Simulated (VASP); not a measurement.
# Mg8CuSi4 (a cell with a defect) in VASP: further runs

Runs on Mg8CuSi4 (a cell with a defect). Level: PBE. Tasks: single point, molecular dynamics.

Program: VASP 6.6.1. These are calculated values, not measurements. Logs are shortened: lines on timing, memory, paths and dates and some standing lists are left out, and cuts for length are marked.

## Step 1: Starting point

The cell holds a defect, 13 atoms: a = 6.350 Å, b = 6.350 Å, c = 6.350 Å, α = 90.00°, β = 90.00°, γ = 90.00°.

## Step 2: Single point, PBE

The input, INCAR:

```
PREC = Accurate ; ENCUT = 520
EDIFF = 1E-6 ; ISMEAR = -1
SIGMA = 0.05 ; LREAL = F
LASPH = T ; NELM = 60
ALGO = Normal ; ISIF = 2
LWAVE = F ; LCHARG = F
GGA = PE ; NBANDS = 34
```

The input, KPOINTS:

```
regular mesh
0
Gamma
  2 2 2
```

The input, POSCAR:

```
Mg8CuSi4
1.0
    6.3500000000      0.0000000000      0.0000000000
    0.0000000000      6.3500000000      0.0000000000
    0.0000000000      0.0000000000      6.3500000000
Mg Si Cu
8 4 1
Direct
    0.3515433071      0.1476535433      0.1789291339
    0.6818582677      0.7786614173      0.7862677165
    0.6714488189      0.7717795276      0.2472913386
    0.2489606299      0.2477637795      0.7807874016
    0.7083622047      0.2362204724      0.7273070866
    0.2031653543      0.6905354331      0.3011338583
    0.2456850394      0.6940157480      0.7431811024
    0.9245354331      0.4389291339      0.0897165354
   -0.0036850394      0.0228818898      0.0088188976
    0.4449606299      0.5161732283      0.0455905512
    0.4575275591     -0.0295748031      0.5093070866
   -0.0644251969      0.5102992126      0.5041259843
    0.0372283465     -0.0321889764      0.5583307087
```

Potentials or basis: VASP PAW PBE potentials, release 64 (Mg, Si, Cu).

Launch:

```
cat potpaw_PBE.64/Mg/POTCAR potpaw_PBE.64/Si/POTCAR potpaw_PBE.64/Cu/POTCAR > POTCAR
mpirun -np 1 vasp_std > vasp.out
```

OUTCAR:

```text
PREC = Accurate
   ENCUT = 520
   EDIFF = 1E-6
   ISMEAR = -1
   LREAL = F
   LASPH = T
   NELM = 60
   ISIF = 2
   GGA = PE

 ion  position               nearest neighbor table
   1  0.352  0.148  0.179-  11 2.47  10 2.56   9 2.62   4 2.69   6 3.15   3 3.16   8 3.33   6 3.66

   2  0.682  0.779  0.786-  11 2.57  10 2.78   7 2.83   9 2.90   3 2.93   5 2.93  13 2.94  12 2.95
                             8 3.28   3 3.42   5 3.47   7 3.63
   3  0.671  0.772  0.247-  11 2.49  10 2.52   8 2.84  12 2.87   2 2.93   9 3.02   6 3.04   1 3.16
                             2 3.42   6 3.43
   4  0.249  0.248  0.781-   9 2.59  13 2.64   1 2.69  10 2.70  11 2.80   7 2.84   5 2.94   8 3.09
                            12 3.13   5 3.45   7 3.52
   5  0.708  0.236  0.727-  12 2.67  11 2.70   9 2.89  13 2.90   2 2.93   4 2.94   8 2.97  10 3.17
                             4 3.45   2 3.47
   6  0.203  0.691  0.301-  12 2.42  10 2.49  13 2.62   8 2.74  11 2.74   7 2.82   3 3.04   9 3.10
                             1 3.15   3 3.43   7 3.55   1 3.66
   7  0.246  0.694  0.743-  13 2.48  10 2.56  11 2.66  12 2.75   6 2.82   2 2.83   4 2.84   9 3.12
                             8 3.41   4 3.52   6 3.55   2 3.63
   8  0.925  0.439  0.090-  12 2.67   9 2.73   6 2.74   3 2.84   5 2.97   4 3.09  10 3.10   2 3.28
                             1 3.33  10 3.35   7 3.41
   9  0.996  0.023  0.009-   4 2.59   1 2.62   8 2.73  13 2.89   5 2.89   2 2.90   3 3.02   6 3.10
                             7 3.12
  10  0.445  0.516  0.046-   6 2.49   3 2.52   1 2.56   7 2.56   4 2.70   2 2.78   8 3.10   5 3.17
                             8 3.35
  11  0.458  0.970  0.509-   1 2.47   3 2.49   2 2.57   7 2.66  13 2.69   5 2.70   6 2.74   4 2.80

  12  0.936  0.510  0.504-   6 2.42   5 2.67   8 2.67   7 2.75   3 2.87   2 2.95   4 3.13
  13  0.037  0.968  0.558-   7 2.48   6 2.62   4 2.64  11 2.69   9 2.89   5 2.90   2 2.94

  LATTYP: Found a simple cubic cell.
 ALAT       =     6.3500000000

  Lattice vectors:

 A1 = (   6.3500000000,   0.0000000000,   0.0000000000)
 A2 = (   0.0000000000,   6.3500000000,   0.0000000000)
 A3 = (   0.0000000000,   0.0000000000,   6.3500000000)

Analysis of symmetry for initial positions (statically):
=====================================================================
 Subroutine PRICEL returns:
 Original cell was already a primitive cell.

 Routine SETGRP: Setting up the symmetry group for a
 simple cubic supercell.

 Subroutine GETGRP returns: Found  1 space group operations
 (whereof  1 operations were pure point group operations)
 out of a pool of 48 trial point group operations.

The static configuration has the point symmetry C_1 .

Analysis of symmetry for dynamics (positions and initial velocities):
=====================================================================
 Subroutine PRICEL returns:
 Original cell was already a primitive cell.

 Routine SETGRP: Setting up the symmetry group for a
 simple cubic supercell.

 Subroutine GETGRP returns: Found  1 space group operations
 (whereof  1 operations were pure point group operations)
 out of a pool of 48 trial point group operations.

The dynamic configuration has the point symmetry C_1 .

 Subroutine INISYM returns: Found  1 space group operations
 (whereof  1 operations are pure point group operations),
 and found     1 'primitive' translations

----------------------------------------------------------------------------------------

                                     Primitive cell

  volume of cell :     256.0479

  direct lattice vectors                    reciprocal lattice vectors
     6.350000000  0.000000000  0.000000000     0.157480315  0.000000000  0.000000000
     0.000000000  6.350000000  0.000000000     0.000000000  0.157480315  0.000000000
     0.000000000  0.000000000  6.350000000     0.000000000  0.000000000  0.157480315

  length of vectors
     6.350000000  6.350000000  6.350000000     0.157480315  0.157480315  0.157480315

  position of ions in fractional coordinates (direct lattice)
     0.351543307  0.147653543  0.178929134
     0.681858268  0.778661417  0.786267716
     0.671448819  0.771779528  0.247291339
     0.248960630  0.247763779  0.780787402
     0.708362205  0.236220472  0.727307087
     0.203165354  0.690535433  0.301133858
[... 36 lines left out ...]
     0.000000000  0.078740157  0.000000000     0.000000000  0.500000000  0.000000000
     0.000000000  0.000000000  0.078740157     0.000000000  0.000000000  0.500000000

  Length of vectors
     0.078740157  0.078740157  0.078740157

  Shift w.r.t. Gamma in fractional coordinates (k-lattice)
     0.000000000  0.000000000  0.000000000

 Subroutine IBZKPT returns following result:
 ===========================================

 Found      8 irreducible k-points:

 Following reciprocal coordinates:
            Coordinates               Weight
  0.000000  0.000000  0.000000      1.000000
  0.500000  0.000000  0.000000      1.000000
[... 21 lines left out ...]
   LASPH  =      T    aspherical Exc in radial PAW
   ENCUT  =  520.0 eV  38.22 Ry    6.18 a.u.  11.81 11.81 11.81*2*pi/ulx,y,z
   NELM   =     60;   NELMIN=  2; NELMDL= -5     # of ELM steps
   EDIFF  = 0.1E-05   stopping-criterion for ELM
   LREAL  =      F    real-space projection
   EDIFFG = 0.1E-04   stopping-criterion for IOM
   NSW    =      0    number of steps for IOM
   IBRION =     -1    ionic relax: 0-MD 1-quasi-New 2-CG
   NFREE  =      0    steps in history (QN), initial steepest desc. (CG)
   ISIF   =      2    stress and relaxation
   ISYM   =      2    0-nonsym 1-usesym 2-fastsym
   POTIM  = 0.5000    time-step for ionic-motion
   TEBEG  =    0.0;   TEEND  =   0.0 temperature during run
   PSTRESS=    0.0 pullay stress
   NELECT =      43.0000    total number of electrons
   NUPDOWN=      -1.0000    fix difference up-down
   EMIN   =  10.00;   EMAX   =-10.00  energy-range for DOS
   EFERMI =   0.00;   METHOD = LEGACY
   ISMEAR =    -1;   SIGMA  =   0.05  broadening in eV -4-tet -1-fermi 0-gaus
   EFERMI_NEDOS =   21; number of points for ismear=-14 and -15
   IALGO  =     38    algorithm
   IMIX   =      4    mixing-type and parameters
     AMIX     =   0.40;   BMIX     =  1.00
     AMIX_MAG =   1.60;   BMIX_MAG =  1.00
  volume/ion in A,a.u.               =      19.70       132.92
  Fermi-wavevector in a.u.,A,eV,Ry     =   0.903214  1.706827 11.099568  0.815795
  Thomas-Fermi vector in A             =   2.026512
   LORBIT       =      0    0 simple, 1 ext, 2 COOP (PROOUT), +10 PAW based schemes
   GGA     = PE    functional components
   LHFCALC =     F    Hartree Fock is set to
   AEXX    =    0.0000 exact exchange contribution
   IVDW    =     0    specifies the selected vdW correction
   LEPSILON=     F    determine dielectric tensor
   LRPA    =     F    only Hartree local field effects (RPA)
 non-spin polarized calculation
  energy-cutoff  :      520.00
  volume of cell :      256.05
 maximum number of plane-waves:      6931
 NGX is ok and might be reduce to    48
   NGX = 23   NGY = 23   NGZ = 23

 number of electron      42.9999989 magnetization

 Free energy of the ion-electron system (eV)
  ---------------------------------------------------
  ext. energy  EPLUGINS =         0.00000000
  ---------------------------------------------------
  free energy    TOTEN  =       -35.21105010 eV

  energy without entropy =      -35.18283212  energy(sigma->0) =      -35.19694111

 E-fermi :   4.4896     XC(G=0):  -9.1602

 val. band max:        4.2796753371   @ k =   0.0000   0.0000   0.0000
 cond. band min:       4.5000150745   @ k =   0.0000   0.0000   0.5000
 fundamental gap:      0.2203397374
 Fermi energy:         4.4896289952

 k-point     1 :       0.0000    0.0000    0.0000
  band No.  band energies     occupation
      1      -5.3625      2.00000
      2      -3.5451      2.00000
      3      -3.2479      2.00000
      4      -3.0479      2.00000
      5      -0.7770      2.00000
      6      -0.6350      2.00000
[... 277 lines left out ...]
     32       6.8286      0.00000
     33       6.9917      0.00000
 [bands above 33 left out]

------------------------ aborting loop because EDIFF is reached ----------------------------------------

  FORCE on cell =-STRESS in cart. coord.  units (eV):
  Direction    XX          YY          ZZ          XY          YZ          ZX
  --------------------------------------------------------------------------------------
  -------------------------------------------------------------------------------------
  Total        6.1312204      7.5333411      8.1170628      0.1531450     -0.2295672      0.4205110
  in kB       38.3650999     47.1386388     50.7911813      0.9582797     -1.4364786      2.6312782
  external PRESSURE =      45.4316400 kB  Pullay stress =       0.0000000 kB

 VOLUME and BASIS-vectors are now :
 -----------------------------------------------------------------------------
  energy-cutoff  :      520.00
  volume of cell :      256.05
      direct lattice vectors                 reciprocal lattice vectors
     6.350000000  0.000000000  0.000000000     0.157480315  0.000000000  0.000000000
     0.000000000  6.350000000  0.000000000     0.000000000  0.157480315  0.000000000
     0.000000000  0.000000000  6.350000000     0.000000000  0.000000000  0.157480315

 POSITION                                       TOTAL-FORCE (eV/Angst)
 -----------------------------------------------------------------------------------
      2.23230      0.93760      1.13620         0.038432      0.051539      0.711434
      4.32980      4.94450      4.99280         1.114637     -0.543787     -0.310839
      4.26370      4.90080      1.57030         1.265896      0.531682      0.683373
      1.58090      1.57330      4.95800        -0.408094      0.016752     -1.523563
      4.49810      1.50000      4.61840         0.330347      0.239573     -0.278513
      1.29010      4.38490      1.91220         0.528374      1.192859     -0.370230
      1.56010      4.40700      4.71920        -0.708465      0.448754      0.538669
      5.87080      2.78720      0.56970        -0.413531     -0.924098     -0.088482
      6.32660      0.14530      0.05600        -1.106751     -0.646481     -0.414297
      2.82550      3.27770      0.28950         0.787054     -0.799185     -1.291382
      2.90530      6.16220      3.23410        -0.705254      0.586998      1.106304
      5.94090      3.24040      3.20120        -0.553916     -0.317302      1.144251
      0.23640      6.14560      3.54540        -0.168727      0.162694      0.093275
 -----------------------------------------------------------------------------------
    total drift:                                0.000879      0.000441     -0.000400

  FREE ENERGIE OF THE ION-ELECTRON SYSTEM (eV)
  ---------------------------------------------------
  free  energy   TOTEN  =       -35.2110500961 eV

  energy  without entropy=      -35.1828321247  energy(sigma->0) =      -35.19694111
```

Run time: 74 s. Hardware: 1 thread of Intel Xeon Platinum 8488C (Sapphire Rapids), shared host; peak memory 0.34 GiB.

What came out:

- Free energy: -35.2111 eV
- Pressure: 4.5 GPa
- Largest force: 1.711 eV/Å
- Band gap on the k mesh: none (metal or under the smearing width)

Forces in eV/Å, atoms in the order of the input:
```
Mg   0.038  0.052  0.711
Mg   1.115 -0.544 -0.311
Mg   1.266  0.532  0.683
Mg  -0.408  0.017 -1.524
Mg   0.330  0.240 -0.279
Mg   0.528  1.193 -0.370
Mg  -0.708  0.449  0.539
Mg  -0.414 -0.924 -0.088
Si  -1.107 -0.646 -0.414
Si   0.787 -0.799 -1.291
Si  -0.705  0.587  1.106
Si  -0.554 -0.317  1.144
Cu  -0.169  0.163  0.093
```

Stress tensor (GPa, compression positive):
```
 3.84  0.10  0.26
 0.10  4.71 -0.14
 0.26 -0.14  5.08
```

Levels at points of the mesh, in eV from the Fermi level:
| k point | band 17 | band 18 | band 19 | band 20 | band 21 | band 22 | band 23 | band 24 | band 25 | band 26 |
| --- | --- | --- | --- | --- | --- | --- | --- | --- | --- | --- |
| (0.00, 0.00, 0.00) | -2.37 | -2.16 | -1.62 | -1.48 | -1.01 | -0.71 | -0.54 | -0.21 | 0.04 | 0.20 |
| (0.50, 0.00, 0.00) | -2.34 | -2.02 | -1.75 | -1.61 | -1.40 | 0.16 | 0.30 | 0.77 | 1.08 | 1.34 |
| (0.00, 0.50, 0.00) | -2.46 | -2.04 | -1.84 | -1.61 | -1.34 | 0.07 | 0.60 | 0.69 | 1.13 | 1.40 |
| (0.00, 0.00, 0.50) | -2.41 | -1.92 | -1.69 | -1.57 | -1.32 | 0.01 | 0.48 | 0.72 | 1.04 | 1.42 |
| (0.50, 0.50, 0.00) | -2.65 | -1.63 | -1.20 | -1.05 | -0.59 | 0.44 | 0.75 | 0.95 | 1.13 | 2.27 |
| (0.00, 0.50, 0.50) | -2.40 | -1.76 | -1.43 | -1.26 | -0.22 | 0.32 | 0.70 | 1.01 | 1.24 | 2.21 |
| (0.50, 0.00, 0.50) | -2.49 | -1.53 | -1.33 | -1.17 | -0.55 | 0.52 | 0.62 | 0.89 | 1.11 | 2.39 |
| (0.50, 0.50, 0.50) | -1.22 | -1.03 | -1.02 | -0.62 | -0.32 | 0.34 | 0.43 | 0.65 | 1.09 | 1.25 |

Caveat: the k mesh is coarse (spacing up to 0.49 Å⁻¹), so the values aren't converged.

## Step 3: Molecular dynamics, PBE

The input, INCAR:

```
PREC = Accurate
ENCUT = 520
EDIFF = 1E-5
ISMEAR = -1
SIGMA = 0.05
LREAL = F
LASPH = T
NELM = 60
ALGO = Normal
ISIF = 2
LWAVE = F
LCHARG = F
GGA = PE
IBRION = 0
NSW = 40
POTIM = 2.0
TEBEG = 2100.0
TEEND = 2100.0
ISYM = 0
NELMIN = 4
RANDOM_SEED = 699725 0 0
MDALGO = 1
ANDERSEN_PROB = 0.0
```

The input, KPOINTS:

```
Automatic mesh
0
Gamma
  2 2 2
```

The input, POSCAR:

```
Mg8CuSi4
1.0
    6.3500000000      0.0000000000      0.0000000000
    0.0000000000      6.3500000000      0.0000000000
    0.0000000000      0.0000000000      6.3500000000
Mg Si Cu
8 4 1
Direct
    0.2550157200      0.3359839800      0.4290793300
    0.6975957600      0.7523871800      0.7375632700
    0.6968421000      0.7488637400      0.2747480900
    0.2965208600      0.1751053500      0.8335695900
    0.7661890000      0.1956385600      0.7960149600
    0.2647818300      0.7515872000      0.2454570300
    0.2653604400      0.6998424900      0.7319939400
    0.7763218100      0.2904168000      0.1961865800
   -0.0236979500     -0.0208872400      0.0299329700
    0.4717097800      0.5192581000      0.0077950700
    0.5094318000      0.0231965700      0.4891266000
   -0.0570504900      0.5128353800      0.5460629600
    0.0145305600     -0.0173497300      0.4069122700
```

Potentials or basis: VASP PAW PBE potentials, release 64 (Mg, Si, Cu).

Launch:

```
cat potpaw_PBE.64/Mg/POTCAR potpaw_PBE.64/Si/POTCAR potpaw_PBE.64/Cu/POTCAR > POTCAR
mpirun -np 1 vasp_std > vasp.out
```

Run time: 16 min. Hardware: 1 thread of Intel Xeon Platinum 8488C (Sapphire Rapids), shared host; peak memory 0.41 GiB.

Step by step:
```csv
step,potential energy change (eV),largest force (eV/Å),pressure (GPa),volume (Å³),temperature (K)
1,0.0000,2.2956,5.34,256.05,2109
2,-0.0295,2.2405,5.20,256.05,2128
3,-0.0410,2.1448,5.32,256.05,2135
4,-0.0327,2.0099,5.21,256.05,2130
5,-0.0043,1.9436,5.38,256.05,2111
6,0.0427,2.0877,5.37,256.05,2081
7,0.1047,2.2097,5.56,256.05,2041
8,0.1759,2.2944,5.57,256.05,1996
9,0.2491,2.3268,5.76,256.05,1949
10,0.3158,2.4256,5.77,256.05,1906
11,0.3677,2.6115,5.91,256.05,1873
12,0.3980,2.7610,5.89,256.05,1854
13,0.4022,2.8577,5.92,256.05,1851
14,0.3792,2.8914,5.87,256.05,1866
15,0.3322,2.8542,5.77,256.05,1896
16,0.2679,2.7455,5.60,256.05,1937
17,0.1963,2.5698,5.50,256.05,1983
18,0.1292,2.3383,5.30,256.05,2025
19,0.0783,2.0666,5.22,256.05,2058
20,0.0539,1.7744,5.09,256.05,2073
21,0.0638,1.6624,5.05,256.05,2067
22,0.1114,1.6710,4.98,256.05,2036
23,0.1961,1.9507,5.07,256.05,1982
24,0.3129,2.2503,5.09,256.05,1907
25,0.4532,2.5443,5.26,256.05,1817
26,0.6058,2.8155,5.33,256.05,1719
27,0.7585,3.0545,5.48,256.05,1621
28,0.8992,3.2489,5.61,256.05,1531
29,1.0175,3.3926,5.79,256.05,1455
30,1.1057,3.4770,5.81,256.05,1398
31,1.1589,3.5011,5.94,256.05,1364
32,1.1757,3.4609,5.90,256.05,1353
33,1.1576,3.3619,5.98,256.05,1364
34,1.1089,3.2078,5.88,256.05,1395
35,1.0357,3.0110,5.91,256.05,1442
36,0.9451,2.7807,5.81,256.05,1500
37,0.8437,2.5301,5.75,256.05,1566
38,0.7372,2.2696,5.60,256.05,1634
39,0.6292,2.3046,5.51,256.05,1704
40,0.5215,2.4019,5.46,256.05,1773
```

Caveat: the k mesh is coarse (spacing up to 0.49 Å⁻¹), so the values aren't converged.

## Step 4: Single point, PBE

The input, INCAR:

```
SYSTEM = Mg8CuSi4
  ALGO = Normal
  EDIFF = 1E-6
  ENCUT = 520
  GGA = PE
  ISIF = 2
  ISMEAR = -1
  LASPH = .TRUE.
  LCHARG = .FALSE.
  LREAL = .FALSE.
  LWAVE = .FALSE.
  NBANDS = 34
  NELM = 100
  PREC = Accurate
  SIGMA = 0.05
```

The input, KPOINTS:

```
k-points
0
G
  2 2 2
  0 0 0
```

The input, POSCAR:

```
Mg8CuSi4
1.0
    6.3500000000      0.0000000000      0.0000000000
    0.0000000000      6.3500000000      0.0000000000
    0.0000000000      0.0000000000      6.3500000000
Mg Si Cu
8 4 1
Direct
    0.2459527559      0.2102204724      0.2412125984
    0.7182362205      0.7812913386      0.8226614173
    0.7830078740      0.6982204724      0.2653543307
    0.2230866142      0.2670393701      0.7431968504
    0.7461102362      0.3010551181      0.7125354331
    0.3210866142      0.7761259843      0.2374015748
    0.2308031496      0.7333385827      0.7757795276
    0.6992913386      0.2351496063      0.2758110236
   -0.0154803150      0.0511023622      0.0532125984
    0.5253385827      0.4734960630     -0.0045984252
    0.4720629921     -0.0225669291      0.5636377953
    0.0784566929      0.5008661417      0.4694803150
   -0.0366456693     -0.0235590551      0.4682677165
```

Launch:

```
cat potpaw_PBE.64/Mg/POTCAR potpaw_PBE.64/Si/POTCAR potpaw_PBE.64/Cu/POTCAR > POTCAR
mpirun -np 1 vasp_std > vasp.out
```

Wall time 75 s (1 thread of Intel Xeon Platinum 8488C (Sapphire Rapids), shared host); peak memory 0.34 GiB.

Results (log left out):

| Item | Value |
| --- | --- |
| Free energy | -35.6334 eV |
| Pressure | 3.9 GPa |
| Largest force | 3.202 eV/Å |
| Band gap on the k mesh | none (metal or under the smearing width) |

Forces in eV/Å, atoms in the order of the input:
```
Mg   1.743  1.804  0.911
Mg   0.656  0.469 -0.337
Mg  -0.232 -0.148 -0.172
Mg   0.639 -0.662  0.948
Mg   0.346 -0.376  0.247
Mg  -0.529 -0.810 -0.098
Mg  -0.341  0.055  0.428
Mg   0.217 -0.109 -0.091
Si  -1.271 -2.359 -1.753
Si  -1.059  0.533  0.671
Si   0.976  0.876 -1.060
Si  -1.380  0.677  0.097
Cu   0.232  0.050  0.210
```

Stress tensor (GPa, compression positive):
```
3.64 0.45 2.82
0.45 4.39 1.66
2.82 1.66 3.63
```

Levels at points of the mesh, in eV from the Fermi level:
```csv
k point,band 17,band 18,band 19,band 20,band 21,band 22,band 23,band 24,band 25,band 26
"(0.00, 0.00, 0.00)",-2.41,-2.23,-1.98,-1.12,-0.75,-0.73,-0.42,-0.23,-0.02,0.21
"(0.50, 0.00, 0.00)",-2.42,-1.93,-1.79,-1.74,-1.56,0.25,0.41,0.62,0.83,1.72
"(0.00, 0.50, 0.00)",-2.51,-1.99,-1.83,-1.71,-1.53,0.03,0.58,0.66,0.80,1.25
"(0.00, 0.00, 0.50)",-2.60,-1.83,-1.75,-1.67,-1.46,0.14,0.44,0.61,0.70,1.78
"(0.50, 0.50, 0.00)",-2.76,-1.46,-1.28,-1.07,-0.88,0.33,0.65,0.70,1.06,2.38
"(0.00, 0.50, 0.50)",-2.77,-1.55,-1.40,-1.01,-0.88,0.31,0.69,0.82,1.09,2.43
"(0.50, 0.00, 0.50)",-2.62,-1.58,-1.29,-1.21,-0.78,0.50,0.68,0.93,1.06,2.19
"(0.50, 0.50, 0.50)",-1.26,-1.07,-1.02,-0.88,-0.82,0.31,0.43,0.67,0.87,1.21
```

Caveat: the k mesh is coarse (spacing up to 0.49 Å⁻¹), so the values aren't converged.
